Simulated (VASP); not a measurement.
**Fe2O3 (Hematite): cell size against the level of theory**

How close do the usual functionals, with and without dispersion, come to the cell of Fe2O3 (Hematite)? The levels: LDA, PBEsol, PBE, r2SCAN, PBE + D3(BJ), r2SCAN + rVV10 and RPBE. The start is a cell from a database of measured crystal structures.

Calculated with VASP 6.6.1; LDA, spin-polarised from a ferromagnetic start; plane waves and PAW (Fe, O), in the first sound run; inputs show where later runs differ.

**What experiment says.**

“The Relationship between the Structural Characteristics of α-Fe2O3 Catalysts and Their Lattice Oxygen Reactivity Regarding Hydrogen” (2023, pmc:10304495) quotes from earlier work for Fe2O3, corundum-type alpha (calcined at 1100 C; cited from earlier work on these samples): lattice constant c (c, hexagonal setting) 13.7438 ± 0.0001 Å [sample calcined at 1100 °C; c varies with calcination temperature (13.7416 to 13.7472 Å)].

### Step 1. Set-up

Before any relaxation, the start is as follows. The structure is trigonal, space group R-3c (No. 167). Conventional cell: a = 5.038 Å, b = 5.038 Å, c = 13.772 Å, α = 90.00°, β = 90.00°, γ = 120.00°. Fe has 6 O at 1.95 to 2.12 Å nearest. Nearest to O lie 4 Fe at 1.95 to 2.12 Å. Farther neighbours and most contacts between anions are not listed.

### Step 2. Relaxation with LDA

The start need not lie at this functional's minimum. ISIF = 3 frees volume, shape and positions, and EDIFFG sets the threshold on forces and stress at which the search stops. LDA, the lowest rung, knows the local density alone.

Contents of INCAR:

```
SYSTEM = Fe2O3
PREC = Accurate
ENCUT = 560
EDIFF = 1E-06
NELM = 100
ISMEAR = -1
SIGMA = 0.05
LREAL = .FALSE.
ALGO = Normal
GGA = CA
NBANDS = 56
ISPIN = 2
MAGMOM = 3 3 3 3 0 0 0 0 0 0
LASPH = .TRUE.
LMAXMIX = 4
LORBIT = 11
LWAVE = .FALSE.
LCHARG = .FALSE.
KPAR = 8
IBRION = 2
NSW = 60
ISIF = 3
EDIFFG = -0.01
```

Contents of POSCAR:

```
Fe2O3
1.0
    2.5190000000      1.4543453281      4.5906666667
   -2.5190000000      1.4543453281      4.5906666667
    0.0000000000     -2.9086906562      4.5906666667
Fe O
4 6
Direct
    0.3553000000      0.3553000000      0.3553000000
    0.1447000000      0.1447000000      0.1447000000
    0.6447000000      0.6447000000      0.6447000000
    0.8553000000      0.8553000000      0.8553000000
    0.5559000000      0.9441000000      0.2500000000
    0.2500000000      0.5559000000      0.9441000000
    0.9441000000      0.2500000000      0.5559000000
    0.4441000000      0.0559000000      0.7500000000
    0.7500000000      0.4441000000      0.0559000000
    0.0559000000      0.7500000000      0.4441000000
```

Contents of KPOINTS:

```
Automatic mesh
0
Gamma
7 7 7
0 0 0
```

Potentials, in the order of the species: Fe and O (PBE family, release 64).

Started as:

```bash
$ mpirun -np 8 vasp_std
```

What it wrote:

```text
[banner, memory and clock lines left out]
running    8 mpi-ranks, on    1 nodes
 distrk:  each k-point on    1 cores,    8 groups
 distr:  one band on    1 cores,    1 groups

 POSCAR found type information on POSCAR FeO
 POSCAR found :  2 types and      10 ions
|                                                                             |
|           W    W    AA    RRRRR   N    N  II  N    N   GGGG   !!!           |
|           W    W   A  A   R    R  NN   N  II  NN   N  G    G  !!!           |
|           W    W  A    A  R    R  N N  N  II  N N  N  G       !!!           |
|           W WW W  AAAAAA  RRRRR   N  N N  II  N  N N  G  GGG   !            |
|           WW  WW  A    A  R   R   N   NN  II  N   NN  G    G                |
|           W    W  A    A  R    R  N    N  II  N    N   GGGG   !!!           |
|                                                                             |
|     For optimal performance we recommend to set                             |
|       NCORE = 2 up to number-of-cores-per-socket                            |
|     NCORE specifies how many cores store one orbital (NPAR=cpu/NCORE).      |
|     This setting can greatly improve the performance of VASP for DFT.       |
|     The default, NCORE=1 might be grossly inefficient on modern             |
|     multi-core architectures or massively parallel machines. Do your        |
|     Unfortunately you need to use the default for GW and RPA                |
|     calculations (for HF NCORE is supported but not extensively tested      |
|     yet).                                                                   |
|                                                                             |

|                                                                             |
|               ----> ADVICE to this user running VASP <----                  |
|                                                                             |
|     You enforced a specific xc type in the INCAR file but a different       |
|     [... a line on the potential file left out ...]
|     I HOPE YOU KNOW WHAT YOU ARE DOING!                                     |
|                                                                             |

 LDA part: xc-table for (Slater(with rela. corr.)+CA(PZ))
 , standard interpolation
 POSCAR, INCAR and KPOINTS ok, starting setup
 FFT: planning ... GRIDC
 FFT: planning ... GRID_SOFT
 FFT: planning ... GRID
 WAVECAR not read
 entering main loop
       N       E                     dE             d eps       ncg     rms          rms(c)
DAV:   1     0.797495179296E+03    0.79750E+03   -0.31272E+04  9864   0.152E+03
DAV:   2     0.292915421095E+02   -0.76820E+03   -0.68999E+03 10016   0.399E+02
DAV:   3    -0.954211719241E+02   -0.12471E+03   -0.11440E+03 10928   0.175E+02
DAV:   4    -0.102084683684E+03   -0.66635E+01   -0.65127E+01 12152   0.433E+01
DAV:   5    -0.102232255878E+03   -0.14757E+00   -0.14742E+00 11144   0.638E+00    0.423E+01
DAV:   6    -0.994759228871E+02    0.27563E+01   -0.99150E+01 13808   0.110E+02    0.657E+01
DAV:   7    -0.836249665631E+02    0.15851E+02   -0.54241E+01 12232   0.117E+02    0.191E+01
DAV:   8    -0.821728581825E+02    0.14521E+01   -0.98470E+00 13896   0.255E+01    0.791E+00
DAV:   9    -0.822035588430E+02   -0.30701E-01   -0.97856E-01 16968   0.123E+01    0.475E+00
DAV:  10    -0.820669940546E+02    0.13656E+00   -0.30235E-01 13648   0.724E+00    0.157E+00
DAV:  11    -0.820570147529E+02    0.99793E-02   -0.61450E-02 15440   0.223E+00    0.292E-01
DAV:  12    -0.820575253386E+02   -0.51059E-03   -0.57484E-03 11152   0.510E-01    0.285E-01
DAV:  13    -0.820575399157E+02   -0.14577E-04   -0.74317E-04 13968   0.248E-01    0.182E-01
DAV:  14    -0.820576228070E+02   -0.82891E-04   -0.15376E-04 14432   0.145E-01    0.140E-01
DAV:  15    -0.820576652892E+02   -0.42482E-04   -0.95023E-05 13352   0.119E-01    0.787E-02
DAV:  16    -0.820576709353E+02   -0.56461E-05   -0.35192E-05 14320   0.840E-02    0.335E-02
DAV:  17    -0.820576608006E+02    0.10135E-04   -0.38158E-05 12736   0.442E-02    0.211E-02
DAV:  18    -0.820576632399E+02   -0.24393E-05   -0.26035E-06  8736   0.176E-02    0.114E-02
DAV:  19    -0.820576638144E+02   -0.57453E-06   -0.12129E-06  6152   0.925E-03
   1 F= -.82057664E+02 E0= -.81997258E+02  d E =-.820577E+02  mag=     9.7006
 curvature:   0.00 expect dE= 0.000E+00 dE for cont linesearch  0.000E+00
 trial: gam= 0.00000 g(F)=  0.280E+00 g(S)=  0.463E+01 ort = 0.000E+00 (trialstep = 0.100E+01)
 search vector abs. value=  0.491E+01
 bond charge predicted
       N       E                     dE             d eps       ncg     rms          rms(c)
DAV:   1    -0.111932002304E+03   -0.29874E+02   -0.65516E+02 11560   0.182E+02    0.563E+01
DAV:   2    -0.870938271459E+02    0.24838E+02   -0.72295E+01 12960   0.617E+01    0.235E+01
DAV:   3    -0.853643393929E+02    0.17295E+01   -0.89241E+00 14256   0.209E+01    0.149E+01
DAV:   4    -0.847076086118E+02    0.65673E+00   -0.15903E+00 12464   0.195E+01    0.378E+00
DAV:   5    -0.845816991430E+02    0.12591E+00   -0.21748E-01 12920   0.587E+00    0.218E+00
DAV:   6    -0.845196632301E+02    0.62036E-01   -0.31687E-02 16624   0.270E+00    0.862E-01
DAV:   7    -0.845159129906E+02    0.37502E-02   -0.13605E-02 11984   0.915E-01    0.349E-01
DAV:   8    -0.845162057044E+02   -0.29271E-03   -0.13281E-03 13592   0.217E-01    0.152E-01
DAV:   9    -0.845162407868E+02   -0.35082E-04   -0.12941E-04 13288   0.130E-01    0.665E-02
DAV:  10    -0.845162362219E+02    0.45649E-05   -0.29658E-05 12080   0.381E-02    0.207E-02
DAV:  11    -0.845162358487E+02    0.37319E-06   -0.91479E-07  7176   0.114E-02
   2 F= -.84516236E+02 E0= -.84484756E+02  d E =-.245857E+01  mag=     3.9946
[... from here on, the cycles between the ionic steps are left out ...]
   3 F= -.84883032E+02 E0= -.84849571E+02  d E =-.282537E+01  mag=     3.9972
   4 F= -.84885905E+02 E0= -.84851842E+02  d E =-.282824E+01  mag=     3.9976
   5 F= -.84889288E+02 E0= -.84855501E+02  d E =-.283162E+01  mag=     3.9975
   6 F= -.85059171E+02 E0= -.85023433E+02  d E =-.169884E+00  mag=     3.9981
   7 F= -.85059220E+02 E0= -.85023453E+02  d E =-.169932E+00  mag=     3.9981
   8 F= -.85092567E+02 E0= -.85056574E+02  d E =-.333476E-01  mag=     3.9977
   9 F= -.85094917E+02 E0= -.85058972E+02  d E =-.356973E-01  mag=     3.9977
  10 F= -.85112199E+02 E0= -.85077150E+02  d E =-.172819E-01  mag=     3.9968
  11 F= -.85112237E+02 E0= -.85077152E+02  d E =-.173197E-01  mag=     3.9969
  12 F= -.85116350E+02 E0= -.85081102E+02  d E =-.411290E-02  mag=     3.9975
  13 F= -.85117521E+02 E0= -.85082139E+02  d E =-.528406E-02  mag=     3.9980
  14 F= -.85117706E+02 E0= -.85082326E+02  d E =-.185153E-03  mag=     3.9983
  15 F= -.85117855E+02 E0= -.85082473E+02  d E =-.333617E-03  mag=     3.9982
  16 F= -.85117891E+02 E0= -.85082582E+02  d E =-.366413E-04  mag=     3.9982
 trial-energy change:   -0.000037  1 .order   -0.000038   -0.000162    0.000085
 step:   0.6423(harm=  0.6423)  dis= 0.00064  next Energy=   -85.117908 (dE=-0.530E-04)
 bond charge predicted
       N       E                     dE             d eps       ncg     rms          rms(c)
DAV:   1    -0.851179388025E+02   -0.47380E-04   -0.30961E-03 10928   0.293E-01    0.563E-02
DAV:   2    -0.851179124208E+02    0.26382E-04   -0.10516E-04 13328   0.823E-02    0.258E-02
DAV:   3    -0.851179097059E+02    0.27149E-05   -0.15668E-05 14624   0.430E-02    0.212E-02
DAV:   4    -0.851179072349E+02    0.24710E-05   -0.39078E-06  8952   0.344E-02    0.628E-03
DAV:   5    -0.851179070569E+02    0.17804E-06   -0.12531E-06  5944   0.893E-03
  17 F= -.85117907E+02 E0= -.85082573E+02  d E =-.525306E-04  mag=     3.9982
 curvature:  -0.41 expect dE=-0.303E-05 dE for cont linesearch -0.358E-07
 trial: gam= 0.05294 g(F)=  0.714E-05 g(S)=  0.264E-06 ort =-0.429E-05 (trialstep = 0.912E+00)
 search vector abs. value=  0.754E-05
 reached required accuracy - stopping structural energy minimisation
```

It took 20 min on 8 MPI ranks of AMD EPYC 7R43, shared host; peak memory 3.9 GiB.

Lines that name or quote the potential files are left out of all logs, and their timing lines are given in words.

Parts of OUTCAR (step 2):

```text
ion  position               nearest neighbor table
   1  0.355  0.355  0.355-  10 1.95   8 1.95   9 1.95   5 2.12   7 2.12   6 2.12   2 2.90   3 2.97
                             3 2.97   3 2.97
   2  0.145  0.145  0.145-   9 1.95   8 1.95  10 1.95   5 2.12   7 2.12   6 2.12   1 2.90   4 2.97
                             4 2.97   4 2.97
   3  0.645  0.645  0.645-   7 1.95   5 1.95   6 1.95   8 2.12   9 2.12  10 2.12   4 2.90   1 2.97
                             1 2.97   1 2.97
   4  0.855  0.855  0.855-   6 1.95   5 1.95   7 1.95   8 2.12   9 2.12  10 2.12   3 2.90   2 2.97
                             2 2.97   2 2.97
   5  0.556  0.944  0.250-   3 1.95   4 1.95   1 2.12   2 2.12
   6  0.250  0.556  0.944-   4 1.95   3 1.95   1 2.12   2 2.12
   7  0.944  0.250  0.556-   3 1.95   4 1.95   1 2.12   2 2.12
   8  0.444  0.056  0.750-   1 1.95   2 1.95   3 2.12   4 2.12
   9  0.750  0.444  0.056-   2 1.95   1 1.95   3 2.12   4 2.12
  10  0.056  0.750  0.444-   1 1.95   2 1.95   3 2.12   4 2.12

  LATTYP: Found a trigonal (rhomboedric) cell.
 ALAT       =     5.4345838643
 COS(alpha) =     0.5703114900

 Subroutine GETGRP returns: Found 12 space group operations
 (whereof  6 operations were pure point group operations)

The static configuration has the point symmetry S_6 .
 The point group associated with its full space group is D_3d.

 Found     44 irreducible k-points:

   k-points           NKPTS =     44   k-points in BZ     NKDIM =     44   number of bands    NBANDS=     56

   dimension x,y,z NGX =    42 NGY =   42 NGZ =   42
   dimension x,y,z NGXF=    84 NGYF=   84 NGZF=   84

   ENCUT  =  560.0 eV  41.16 Ry    6.42 a.u.  10.49 10.49 10.49*2*pi/ulx,y,z

   NELECT =      68.0000    total number of electrons

 k-points in reciprocal lattice and weights: Automatic mesh
   0.00000000  0.00000000  0.00000000       0.003
   0.14285714  0.00000000 -0.00000000       0.017
   0.28571429  0.00000000 -0.00000000       0.017
   0.42857143  0.00000000 -0.00000000       0.017
   0.14285714  0.14285714 -0.00000000       0.017
   0.28571429  0.14285714  0.00000000       0.035
   0.42857143  0.14285714 -0.00000000       0.035
  -0.42857143  0.14285714  0.00000000       0.035
  -0.28571429  0.14285714  0.00000000       0.035
[...]
0.42857143  0.42857143  0.42857143       0.006
  -0.42857143  0.42857143  0.42857143       0.017

 average (electrostatic) potential at core
       1 -43.4802       2 -43.4802       3 -43.4802       4 -43.4802       5 -70.4801
       6 -70.4801       7 -70.4801       8 -70.4801       9 -70.4801      10 -70.4801

 E-fermi :   5.9654

 spin component 1
 k-point     1 :       0.0000    0.0000    0.0000
  band No.  band energies     occupation
    ...
     32       4.4931      1.00000
     33       5.3162      1.00000
     34       5.5615      0.99969
     35       5.5615      0.99969
     36       5.7344      0.99024
     37       6.5197      0.00002
     38       6.5197      0.00002
     39       6.6273      0.00000
     40       6.6273      0.00000
     41       8.3604      0.00000
    ...

 k-point     2 :       0.1429    0.0000   -0.0000
  band No.  band energies     occupation
    ...
     32       4.6016      1.00000
     33       5.3236      1.00000
     34       5.5017      0.99991
     35       5.5439      0.99978
     36       5.7387      0.98939
     37       6.5080      0.00002
     38       6.5084      0.00002
     39       6.7239      0.00000
     40       6.7933      0.00000
     41       8.2248      0.00000
    ...

 k-point     3 :       0.2857    0.0000   -0.0000
  band No.  band energies     occupation
    ...
     32       4.8438      1.00000
     33       5.2691      1.00000
     34       5.2930      1.00000
     35       5.4409      0.99997
     36       5.6658      0.99751
     37       6.6673      0.00000
     38       6.7272      0.00000
     39       6.8354      0.00000
     40       7.1355      0.00000
     41       7.8543      0.00000
    ...

 k-point     4 :       0.4286    0.0000   -0.0000
  band No.  band energies     occupation
    ...
     32       5.0658      1.00000
     33       5.1164      1.00000
     34       5.2041      1.00000
     35       5.2408      1.00000
     36       5.4617      0.99996
     37       6.8953      0.00000
     38       6.9936      0.00000
     39       7.2506      0.00000
     40       7.3275      0.00000
     41       7.5011      0.00000
    ...

 k-point     5 :       0.1429    0.1429   -0.0000
  band No.  band energies     occupation
    ...
     32       4.6918      1.00000
     33       5.2883      1.00000
     34       5.4382      0.99997
     35       5.5912      0.99944
     36       5.7006      0.99502
     37       6.4589      0.00005
     38       6.5951      0.00000
     39       6.6765      0.00000
     40       6.8891      0.00000
     41       8.0826      0.00000
    ...

 k-point     6 :       0.2857    0.1429    0.0000
  band No.  band energies     occupation
    ...
     32       4.9458      1.00000
     33       5.1973      1.00000
     34       5.3049      1.00000
     35       5.5213      0.99986
     36       5.6447      0.99836
     37       6.4573      0.00005
     38       6.7437      0.00000
     39       6.8577      0.00000
     40       7.1407      0.00000
     41       7.7120      0.00000
    ...

  Total       -0.0015634     -0.0015634      0.0070613      0.0000000      0.0000000      0.0000000
  in kB       -0.0304101     -0.0304101      0.1373528      0.0000000      0.0000000      0.0000000
  external PRESSURE =       0.0255109 kB  Pullay stress =       0.0000000 kB

  energy-cutoff  :      560.00
  volume of cell :       82.37
      direct lattice vectors                 reciprocal lattice vectors
     2.331134044  1.345880868  4.375537350     0.214487880  0.123834635  0.076181119
    -2.331134044  1.345880868  4.375537350    -0.214487880  0.123834635  0.076181119
     0.000000000 -2.691761736  4.375537350     0.000000000 -0.247669271  0.076181119

 POSITION                                       TOTAL-FORCE (eV/Angst)
 -----------------------------------------------------------------------------------
      0.00000      0.00000      4.53796        -0.000000     -0.000000     -0.002547
      0.00000      0.00000      2.02535        -0.000000     -0.000000      0.002547
      0.00000      0.00000      8.58866        -0.000000      0.000000      0.002547
      0.00000      0.00000     11.10126        -0.000000     -0.000000     -0.002547
     -0.86699      1.34588      7.65719        -0.004511      0.000000     -0.000000
     -0.73207     -1.42377      7.65719         0.002256     -0.003907     -0.000000
      1.59906      0.07789      7.65719         0.002256      0.003907     -0.000000
      0.86699     -1.34588      5.46942         0.004511      0.000000     -0.000000
      0.73207      1.42377      5.46942        -0.002256      0.003907     -0.000000
     -1.59906     -0.07789      5.46942        -0.002256     -0.003907     -0.000000
 -----------------------------------------------------------------------------------
    total drift:                               -0.000000      0.000000      0.000000

  FREE ENERGIE OF THE ION-ELECTRON SYSTEM (eV)
  ---------------------------------------------------
  free  energy   TOTEN  =       -85.1179070569 eV

  energy  without entropy=      -85.0472388339  energy(sigma->0) =      -85.08257295

 reached required accuracy - stopping structural energy minimisation

 total charge
# of ion       s       p       d       tot
------------------------------------------
    1        0.448   0.741   6.426   7.614
    2        0.448   0.741   6.426   7.614
    3        0.448   0.741   6.426   7.614
    4        0.448   0.741   6.426   7.614
    5        1.545   3.460   0.000   5.005
    6        1.545   3.460   0.000   5.005
    7        1.545   3.460   0.000   5.005
    8        1.545   3.460   0.000   5.005
    9        1.545   3.460   0.000   5.005
   10        1.545   3.460   0.000   5.005
--------------------------------------------------
tot         11.058  23.728  25.703  60.488

 magnetization (x)
# of ion       s       p       d       tot
------------------------------------------
    1        0.006   0.011   0.909   0.926
    2        0.006   0.011   0.909   0.926
    3        0.006   0.011   0.909   0.926
    4        0.006   0.011   0.909   0.926
    5        0.000   0.035   0.000   0.035
    6        0.000   0.035   0.000   0.035
    7        0.000   0.035   0.000   0.035
    8        0.000   0.035   0.000   0.035
    9        0.000   0.035   0.000   0.035
   10        0.000   0.035   0.000   0.035
--------------------------------------------------
tot          0.026   0.254   3.637   3.917

[... 6 further parts left out ...]
```

CONTCAR:

```
Fe2O3
   1.00000000000000
     2.3311340442378641    1.3458808679666376    4.3755373500447554
    -2.3311340442378641    1.3458808679666376    4.3755373500447554
     0.0000000000000000   -2.6917617359332753    4.3755373500447554
  Fe              O
     4     6
Direct
     0.3457066185370843    0.3457066185370843    0.3457066185370843
     0.1542933814629157    0.1542933814629157    0.1542933814629157
     0.6542933814629155    0.6542933814629155    0.6542933814629155
     0.8457066185370845    0.8457066185370845    0.8457066185370845
     0.5640419928306900    0.9359580071693100    0.2500000000000000
     0.2499999999999998    0.5640419928306899    0.9359580071693102
     0.9359580071693101    0.2500000000000003    0.5640419928306898
     0.4359580071693100    0.0640419928306900    0.7500000000000000
     0.7500000000000002    0.4359580071693103    0.0640419928306896
     0.0640419928306898    0.7499999999999998    0.4359580071693104
```

The magnetic state follows from one typed start and may not be the lowest. Experiment finds antiferromagnetic order in this phase (below 260 K, pmc:7729397), so this ferromagnetic run describes another state. The PAW data sets were made with PBE, though LDA sets exist; this is a small mismatch. After so large a change of volume the plane waves of the start cell no longer fit, so the final stress carries a basis-set error. Oxides and halides of Fe are often magnetic insulators, and a metal at this level, without U or exact exchange, may be an artefact. The run keeps the 12 symmetry operations of its start, so it cannot find a distortion of lower symmetry.

[end of part 1 of 4]

[Lines on the potential files, build, host, timing and source positions are cut from VASP's logs without a mark.]

[Logs are printed without paths, hosts, clocks, repeated set-up lines and the standing remarks that a program may print on its own settings, such as how far it seeks lower states.]

[Hosts, paths, dates, database ids (printed as entryN), source tags and the programs' standing remarks are cut or masked in the printed files.]

[A measured line is paired with the nearest computed mode of its activity, which favours agreement.]

[In band tables of VASP the shares of atoms and orbitals are scaled to a sum of 1 inside the atoms' spheres.]
